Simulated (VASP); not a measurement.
# CsAuBr3 (Pm-3m) in VASP: notebook

Runs on CsAuBr3. Level: r2SCAN. Tasks: single point.

All numbers are computed with VASP 6.6.1; they aren't measurements. Logs are shortened: lines on timing, memory, paths and dates and some standing lists are left out, and cuts for length are marked.

**1. The cell of the first run**

It takes space group Pm-3m (No. 221, cubic). The conventional cell has a = 5.606 Å, b = 5.606 Å, c = 5.606 Å, α = 90.00°, β = 90.00°, γ = 90.00°. Cs (site symmetry m-3m) has 12 Br at 3.96 Å and 8 Au at 4.85 Å within 5.2 Å. Within 3.7 Å of Au (site symmetry m-3m) lie 6 Br at 2.80 Å. Within 3.7 Å of Br (site symmetry 4/mmm) lie 2 Au at 2.80 Å.

**2. Single point, r2SCAN**

POSCAR

```
CsAuBr3
1.0
    5.6060689212      0.0000000000      0.0000000000
    0.0000000000      5.6060689212      0.0000000000
    0.0000000000      0.0000000000      5.6060689212
Cs Au Br
1 1 3
Direct
    0.5000000000      0.5000000000      0.5000000000
    0.0000000000      0.0000000000      0.0000000000
    0.0000000000      0.0000000000      0.5000000000
    0.5000000000      0.0000000000      0.0000000000
    0.0000000000      0.5000000000      0.0000000000
```

INCAR.step1

```
SYSTEM = CsAuBr3
ALGO = Normal
EDIFF = 1E-4
ENCUT = 520
GGA = PE
ISMEAR = 1
LASPH = .TRUE.
LCHARG = .FALSE.
LREAL = .FALSE.
LWAVE = .TRUE.
NBANDS = 28
NELM = 100
PREC = Accurate
SIGMA = 0.15
```

INCAR.step2

```
SYSTEM = CsAuBr3
ALGO = Normal
EDIFF = 1E-6
ENCUT = 520
ISIF = 2
ISMEAR = 1
ISTART = 1
LASPH = .TRUE.
LCHARG = .FALSE.
LMIXTAU = .TRUE.
LREAL = .FALSE.
LWAVE = .FALSE.
METAGGA = R2SCAN
NBANDS = 28
NELM = 100
PREC = Accurate
SIGMA = 0.15
```

KPOINTS

```
k-points
0
G
  4 4 4
  0 0 0
```

Potentials or basis: VASP PAW PBE potentials, release 64 (Cs_sv, Au, Br).

Started as:

```
$ cat potpaw_PBE.64/Cs_sv/POTCAR potpaw_PBE.64/Au/POTCAR potpaw_PBE.64/Br/POTCAR > POTCAR
$ cp INCAR.step1 INCAR
$ mpirun -np 1 vasp_std > vasp.out
$ cp INCAR.step2 INCAR
$ mpirun -np 1 vasp_std > vasp.out
```

OUTCAR:

```text
SYSTEM = CsAuBr3
   EDIFF = 1E-6
   ENCUT = 520
   ISIF = 2
   ISMEAR = 1
   ISTART = 1
   LASPH = .TRUE.
   LREAL = .FALSE.
   METAGGA = R2SCAN
   NELM = 100
   PREC = Accurate

 ion  position               nearest neighbor table
   1  0.500  0.500  0.500-
   2  0.000  0.000  0.000-   3 2.80   4 2.80   5 2.80   3 2.80   5 2.80   4 2.80
   3  0.000  0.000  0.500-   2 2.80   2 2.80
   4  0.500  0.000  0.000-   2 2.80   2 2.80
   5  0.000  0.500  0.000-   2 2.80   2 2.80

  LATTYP: Found a simple cubic cell.
 ALAT       =     5.6060689212

  Lattice vectors:

 A1 = (   5.6060689212,   0.0000000000,   0.0000000000)
 A2 = (   0.0000000000,   5.6060689212,   0.0000000000)
 A3 = (   0.0000000000,   0.0000000000,   5.6060689212)

Analysis of symmetry for initial positions (statically):
=====================================================================
 Subroutine PRICEL returns:
 Original cell was already a primitive cell.

 Routine SETGRP: Setting up the symmetry group for a
 simple cubic supercell.

 Subroutine GETGRP returns: Found 48 space group operations
 (whereof 48 operations were pure point group operations)
 out of a pool of 48 trial point group operations.

The static configuration has the point symmetry O_h .

Analysis of symmetry for dynamics (positions and initial velocities):
=====================================================================
 Subroutine PRICEL returns:
 Original cell was already a primitive cell.

 Routine SETGRP: Setting up the symmetry group for a
 simple cubic supercell.

 Subroutine GETGRP returns: Found 48 space group operations
 (whereof 48 operations were pure point group operations)
 out of a pool of 48 trial point group operations.

The dynamic configuration has the point symmetry O_h .

 Subroutine INISYM returns: Found 48 space group operations
 (whereof 48 operations are pure point group operations),
 and found     1 'primitive' translations

----------------------------------------------------------------------------------------

                                     Primitive cell

  volume of cell :     176.1876

  direct lattice vectors                    reciprocal lattice vectors
     5.606068921  0.000000000  0.000000000     0.178378114  0.000000000  0.000000000
     0.000000000  5.606068921  0.000000000     0.000000000  0.178378114  0.000000000
     0.000000000  0.000000000  5.606068921     0.000000000  0.000000000  0.178378114

  length of vectors
     5.606068921  5.606068921  5.606068921     0.178378114  0.178378114  0.178378114

  position of ions in fractional coordinates (direct lattice)
     0.500000000  0.500000000  0.500000000
     0.000000000  0.000000000  0.000000000
     0.000000000  0.000000000  0.500000000
     0.500000000  0.000000000  0.000000000
     0.000000000  0.500000000  0.000000000

  ion indices of the primitive-cell ions
   primitive index   ion index
                 1           1
                 2           2
                 3           3
                 4           4
                 5           5

----------------------------------------------------------------------------------------

 KPOINTS: k-points

Automatic generation of k-mesh.
 Grid dimensions read from file:
 generate k-points for:    4    4    4

 Generating k-lattice:

  Cartesian coordinates                     Fractional coordinates (reciprocal lattice)
     0.044594528  0.000000000  0.000000000     0.250000000  0.000000000  0.000000000
     0.000000000  0.044594528  0.000000000     0.000000000  0.250000000  0.000000000
     0.000000000  0.000000000  0.044594528     0.000000000  0.000000000  0.250000000

  Length of vectors
     0.044594528  0.044594528  0.044594528

  Shift w.r.t. Gamma in fractional coordinates (k-lattice)
     0.000000000  0.000000000  0.000000000

 Subroutine IBZKPT returns following result:
 ===========================================

 Found     10 irreducible k-points:

 Following reciprocal coordinates:
            Coordinates               Weight
  0.000000  0.000000  0.000000      1.000000
  0.250000  0.000000  0.000000      6.000000
  0.500000  0.000000  0.000000      3.000000
  0.250000  0.250000  0.000000     12.000000
  0.500000  0.250000  0.000000     12.000000
  0.500000  0.500000  0.000000      3.000000
  0.250000  0.250000  0.250000      8.000000
  0.500000  0.250000  0.250000     12.000000
  0.500000  0.500000  0.250000      6.000000
  0.500000  0.500000  0.500000      1.000000
   k-points           NKPTS =     10   k-points in BZ     NKDIM =     10   number of bands    NBANDS=     28
   number of dos      NEDOS =    301   number of ions     NIONS =      5
   total plane-waves  NPLWV =  74088
   dimension x,y,z NGX =    42 NGY =   42 NGZ =   42
   dimension x,y,z NGXF=    84 NGYF=   84 NGZF=   84
   ions per type =               1   1   3
   NGX,Y,Z   is equivalent  to a cutoff of  12.45, 12.45, 12.45 a.u.
   NGXF,Y,Z  is equivalent  to a cutoff of  24.91, 24.91, 24.91 a.u.
 SYSTEM =  CsAuBr3
   PREC   = accura    normal or accurate (medium, high low for compatibility)
   ISTART =      1    job   : 0-new  1-cont  2-samecut
   ICHARG =      0    charge: 1-file 2-atom 10-const
   ISPIN  =      1    spin polarized calculation?
   LNONCOLLINEAR =      F non collinear calculations
   LSORBIT =      F    spin-orbit coupling
   LASPH  =      T    aspherical Exc in radial PAW
   ENCUT  =  520.0 eV  38.22 Ry    6.18 a.u.  10.42 10.42 10.42*2*pi/ulx,y,z
   NELM   =    100;   NELMIN=  2; NELMDL=  0     # of ELM steps
   EDIFF  = 0.1E-05   stopping-criterion for ELM
   LREAL  =      F    real-space projection
   EDIFFG = 0.1E-04   stopping-criterion for IOM
   NSW    =      0    number of steps for IOM
   IBRION =     -1    ionic relax: 0-MD 1-quasi-New 2-CG
   NFREE  =      0    steps in history (QN), initial steepest desc. (CG)
   ISIF   =      2    stress and relaxation
   ISYM   =      2    0-nonsym 1-usesym 2-fastsym
   POTIM  = 0.5000    time-step for ionic-motion
   TEBEG  =    0.0;   TEEND  =   0.0 temperature during run
   PSTRESS=    0.0 pullay stress
   NELECT =      41.0000    total number of electrons
   NUPDOWN=      -1.0000    fix difference up-down
   EMIN   =  10.00;   EMAX   =-10.00  energy-range for DOS
   EFERMI =   0.00;   METHOD = LEGACY
   ISMEAR =     1;   SIGMA  =   0.15  broadening in eV -4-tet -1-fermi 0-gaus
   EFERMI_NEDOS =   21; number of points for ismear=-14 and -15
   IALGO  =     38    algorithm
   IMIX   =      4    mixing-type and parameters
     AMIX     =   0.40;   BMIX     =  1.00
     AMIX_MAG =   1.60;   BMIX_MAG =  1.00
  volume/ion in A,a.u.               =      35.24       237.79
  Fermi-wavevector in a.u.,A,eV,Ry     =   1.006957  1.902873 13.795802  1.013963
  Thomas-Fermi vector in A             =   2.139732
   LORBIT       =      0    0 simple, 1 ext, 2 COOP (PROOUT), +10 PAW based schemes
   METAGGA = R2SCAN    functional components
   LHFCALC =     F    Hartree Fock is set to
   AEXX    =    0.0000 exact exchange contribution
   IVDW    =     0    specifies the selected vdW correction
   LEPSILON=     F    determine dielectric tensor
   LRPA    =     F    only Hartree local field effects (RPA)
 non-spin polarized calculation
 Methfessel and Paxton  Order N= 1 SIGMA  =   0.15
  energy-cutoff  :      520.00
  volume of cell :      176.19
 maximum number of plane-waves:      4780
 NGX is ok and might be reduce to    42
   NGX = 21   NGY = 21   NGZ = 21

 number of electron      40.9999992 magnetization

 Free energy of the ion-electron system (eV)
  ---------------------------------------------------
  ext. energy  EPLUGINS =         0.00000000
  ---------------------------------------------------
  free energy    TOTEN  =      -120.06497853 eV

  energy without entropy =     -120.06451849  energy(sigma->0) =     -120.06482518

 E-fermi :   0.2871     XC(G=0):  -8.6051

 val. band max:        0.0174231624   @ k =   0.5000   0.5000   0.2500
 cond. band min:       0.3309849596   @ k =   0.5000   0.2500   0.0000
 fundamental gap:      0.3135617972
 Fermi energy:         0.2870640044

 k-point     1 :       0.0000    0.0000    0.0000
  band No.  band energies     occupation
      1     -20.4934      2.00000
      2     -14.3668      2.00000
      3     -13.9120      2.00000
      4     -13.9120      2.00000
      5      -6.9585      2.00000
      6      -6.9585      2.00000
[... 20 lines left out ...]
     27       7.1236      0.00000
     28       7.1236      0.00000

 k-point     2 :       0.2500    0.0000    0.0000
  band No.  band energies     occupation
      1     -20.4920      2.00000
      2     -14.3083      2.00000
      3     -13.9429      2.00000
      4     -13.9104      2.00000
      5      -6.9463      2.00000
      6      -6.9463      2.00000
[... 20 lines left out ...]
     27       7.6291      0.00000
     28       7.6291      0.00000

 k-point     3 :       0.5000    0.0000    0.0000
  band No.  band energies     occupation
      1     -20.4905      2.00000
      2     -14.2362      2.00000
      3     -13.9867      2.00000
      4     -13.9087      2.00000
      5      -6.9340      2.00000
      6      -6.9340      2.00000
[... 20 lines left out ...]
     27       8.2846      0.00000
     28       8.4593      0.00000

 k-point     4 :       0.2500    0.2500    0.0000
  band No.  band energies     occupation
      1     -20.4906      2.00000
      2     -14.2481      2.00000
      3     -13.9516      2.00000
      4     -13.9277      2.00000
      5      -6.9629      2.00000
      6      -6.9345      2.00000
[... 144 lines left out ...]
     27       7.6977      0.00000
     28       8.2405      0.00000

 k-point     9 :       0.5000    0.5000    0.2500
  band No.  band energies     occupation
      1     -20.4872      2.00000
      2     -14.0276      2.00000
      3     -13.9864      2.00000
      4     -13.9864      2.00000
      5      -7.0010      2.00000
      6      -7.0010      2.00000
[... 20 lines left out ...]
     27       8.0936      0.00000
     28       8.3330      0.00000

 k-point    10 :       0.5000    0.5000    0.5000
  band No.  band energies     occupation
      1     -20.4863      2.00000
      2     -13.9824      2.00000
      3     -13.9824      2.00000
      4     -13.9824      2.00000
      5      -7.0327      2.00000
      6      -7.0327      2.00000
[... 20 lines left out ...]
     27       8.2473      0.00000
     28       8.2473      0.00000

------------------------ aborting loop because EDIFF is reached ----------------------------------------

  FORCE on cell =-STRESS in cart. coord.  units (eV):
  Direction    XX          YY          ZZ          XY          YZ          ZX
  --------------------------------------------------------------------------------------
  -------------------------------------------------------------------------------------
  Total       -3.0763100     -3.0763100     -3.0763100      0.0000000      0.0000000      0.0000000
  in kB      -27.9746964    -27.9746964    -27.9746964      0.0000000      0.0000000      0.0000000
  external PRESSURE =     -27.9746964 kB  Pullay stress =       0.0000000 kB

 VOLUME and BASIS-vectors are now :
 -----------------------------------------------------------------------------
  energy-cutoff  :      520.00
  volume of cell :      176.19
      direct lattice vectors                 reciprocal lattice vectors
     5.606068921  0.000000000  0.000000000     0.178378114  0.000000000  0.000000000
     0.000000000  5.606068921  0.000000000     0.000000000  0.178378114  0.000000000
     0.000000000  0.000000000  5.606068921     0.000000000  0.000000000  0.178378114

 POSITION                                       TOTAL-FORCE (eV/Angst)
 -----------------------------------------------------------------------------------
      2.80303      2.80303      2.80303         0.000000      0.000000      0.000000
      0.00000      0.00000      0.00000         0.000000      0.000000      0.000000
      0.00000      0.00000      2.80303         0.000000      0.000000      0.000000
      2.80303      0.00000      0.00000         0.000000      0.000000      0.000000
      0.00000      2.80303      0.00000         0.000000      0.000000      0.000000
 -----------------------------------------------------------------------------------
    total drift:                                0.000000      0.000000     -0.000000

  FREE ENERGIE OF THE ION-ELECTRON SYSTEM (eV)
  ---------------------------------------------------
  free  energy   TOTEN  =      -120.0649785265 eV

  energy  without entropy=     -120.0645184889  energy(sigma->0) =     -120.06482518
```

It took 86 s on 1 thread of AMD EPYC 9R45 (Zen 5), shared host; peak memory 0.28 GiB.

What came out:

```
Free energy            : -120.0650 eV
Pressure               : -2.8 GPa
Band gap on the k mesh : zero (an odd number of electrons rules out a gap without spin polarisation)
```

Levels at points of the mesh, in eV from the Fermi level:
```csv
k point,band 16,band 17,band 18,band 19,band 20,band 21,band 22,band 23,band 24,band 25
"(0.00, 0.00, 0.00)",-1.45,-1.45,-1.45,-1.17,-1.17,-1.17,0.29,4.95,5.52,5.52
"(0.50, 0.00, 0.00)",-1.62,-1.62,-1.36,-1.36,-1.14,-1.14,3.50,6.39,6.78,7.03
"(0.50, 0.50, 0.00)",-1.67,-1.56,-1.23,-1.23,-0.86,1.00,4.96,6.85,6.85,7.09
"(0.50, 0.50, 0.50)",-1.38,-0.84,-0.84,-0.84,1.01,1.01,5.50,5.50,5.50,6.36
```

Caveat: the PAW data sets were made with another functional, which shifts forces and pressure a little; spin-orbit coupling is left out, which moves the levels of the heavy elements; an odd number of electrons without spin polarisation forces a metal; a magnetic or distorted state may lie lower.

**3. Single point, r2SCAN**

This run uses another cell than the first one, of 36.06 Å³/atom.

Changes to POSCAR since step 2:

```diff
@@ -2,5 +2,5 @@
 1.0
-    5.6060689212      0.0000000000      0.0000000000
-    0.0000000000      5.6060689212      0.0000000000
-    0.0000000000      0.0000000000      5.6060689212
+    5.6491942230      0.0000000000      0.0000000000
+    0.0000000000      5.6491942230      0.0000000000
+    0.0000000000      0.0000000000      5.6491942230
 Cs Au Br
```

INCAR.step1

```
PREC = Accurate
ENCUT = 520
ISMEAR = 1
SIGMA = 0.15
LREAL = F
LASPH = T
NELM = 100
NBANDS = 28
GGA = PE
ALGO = Normal
EDIFF = 1E-4
LWAVE = T
LCHARG = F
```

INCAR.step2

```
PREC = Accurate
ENCUT = 520
EDIFF = 1E-7
ISMEAR = 1
SIGMA = 0.15
LREAL = F
LASPH = T
NELM = 100
ALGO = Normal
ISIF = 2
LWAVE = F
LCHARG = F
METAGGA = R2SCAN
LMIXTAU = T
NBANDS = 28
ISTART = 1
```

KPOINTS

```
regular mesh
0
Gamma
  4 4 4
```

Potentials or basis: VASP PAW PBE potentials, release 64 (Cs_sv, Au, Br).

Started as:

```
$ cat potpaw_PBE.64/Cs_sv/POTCAR potpaw_PBE.64/Au/POTCAR potpaw_PBE.64/Br/POTCAR > POTCAR
$ cp INCAR.step1 INCAR
$ mpirun -np 1 vasp_std > vasp.out
$ cp INCAR.step2 INCAR
$ mpirun -np 1 vasp_std > vasp.out
```

It took 96 s on 1 thread of AMD EPYC 9R45 (Zen 5), shared host; peak memory 0.28 GiB.

It converged, with:

- Free energy: -119.9884 eV
- Pressure: -3.2 GPa
- Band gap on the k mesh: zero (an odd number of electrons rules out a gap without spin polarisation)

Levels at points of the mesh, in eV from the Fermi level:
| k point | band 18 | band 19 | band 20 | band 21 | band 22 | band 23 |
| --- | --- | --- | --- | --- | --- | --- |
| (0.00, 0.00, 0.00) | -1.37 | -1.11 | -1.11 | -1.11 | 0.30 | 4.97 |
| (0.50, 0.00, 0.00) | -1.29 | -1.29 | -1.09 | -1.09 | 3.41 | 6.39 |
| (0.50, 0.50, 0.00) | -1.17 | -1.17 | -0.81 | 0.96 | 4.84 | 6.84 |
| (0.50, 0.50, 0.50) | -0.79 | -0.79 | 0.97 | 0.97 | 5.54 | 5.54 |

Caveat: the cell stands under tension; the PAW data sets were made with another functional, which shifts forces and pressure a little; spin-orbit coupling is left out, which moves the levels of the heavy elements; an odd number of electrons without spin polarisation forces a metal; a magnetic or distorted state may lie lower.

The gap in the log of VASP goes by the Fermi energy; the results here count the filled bands.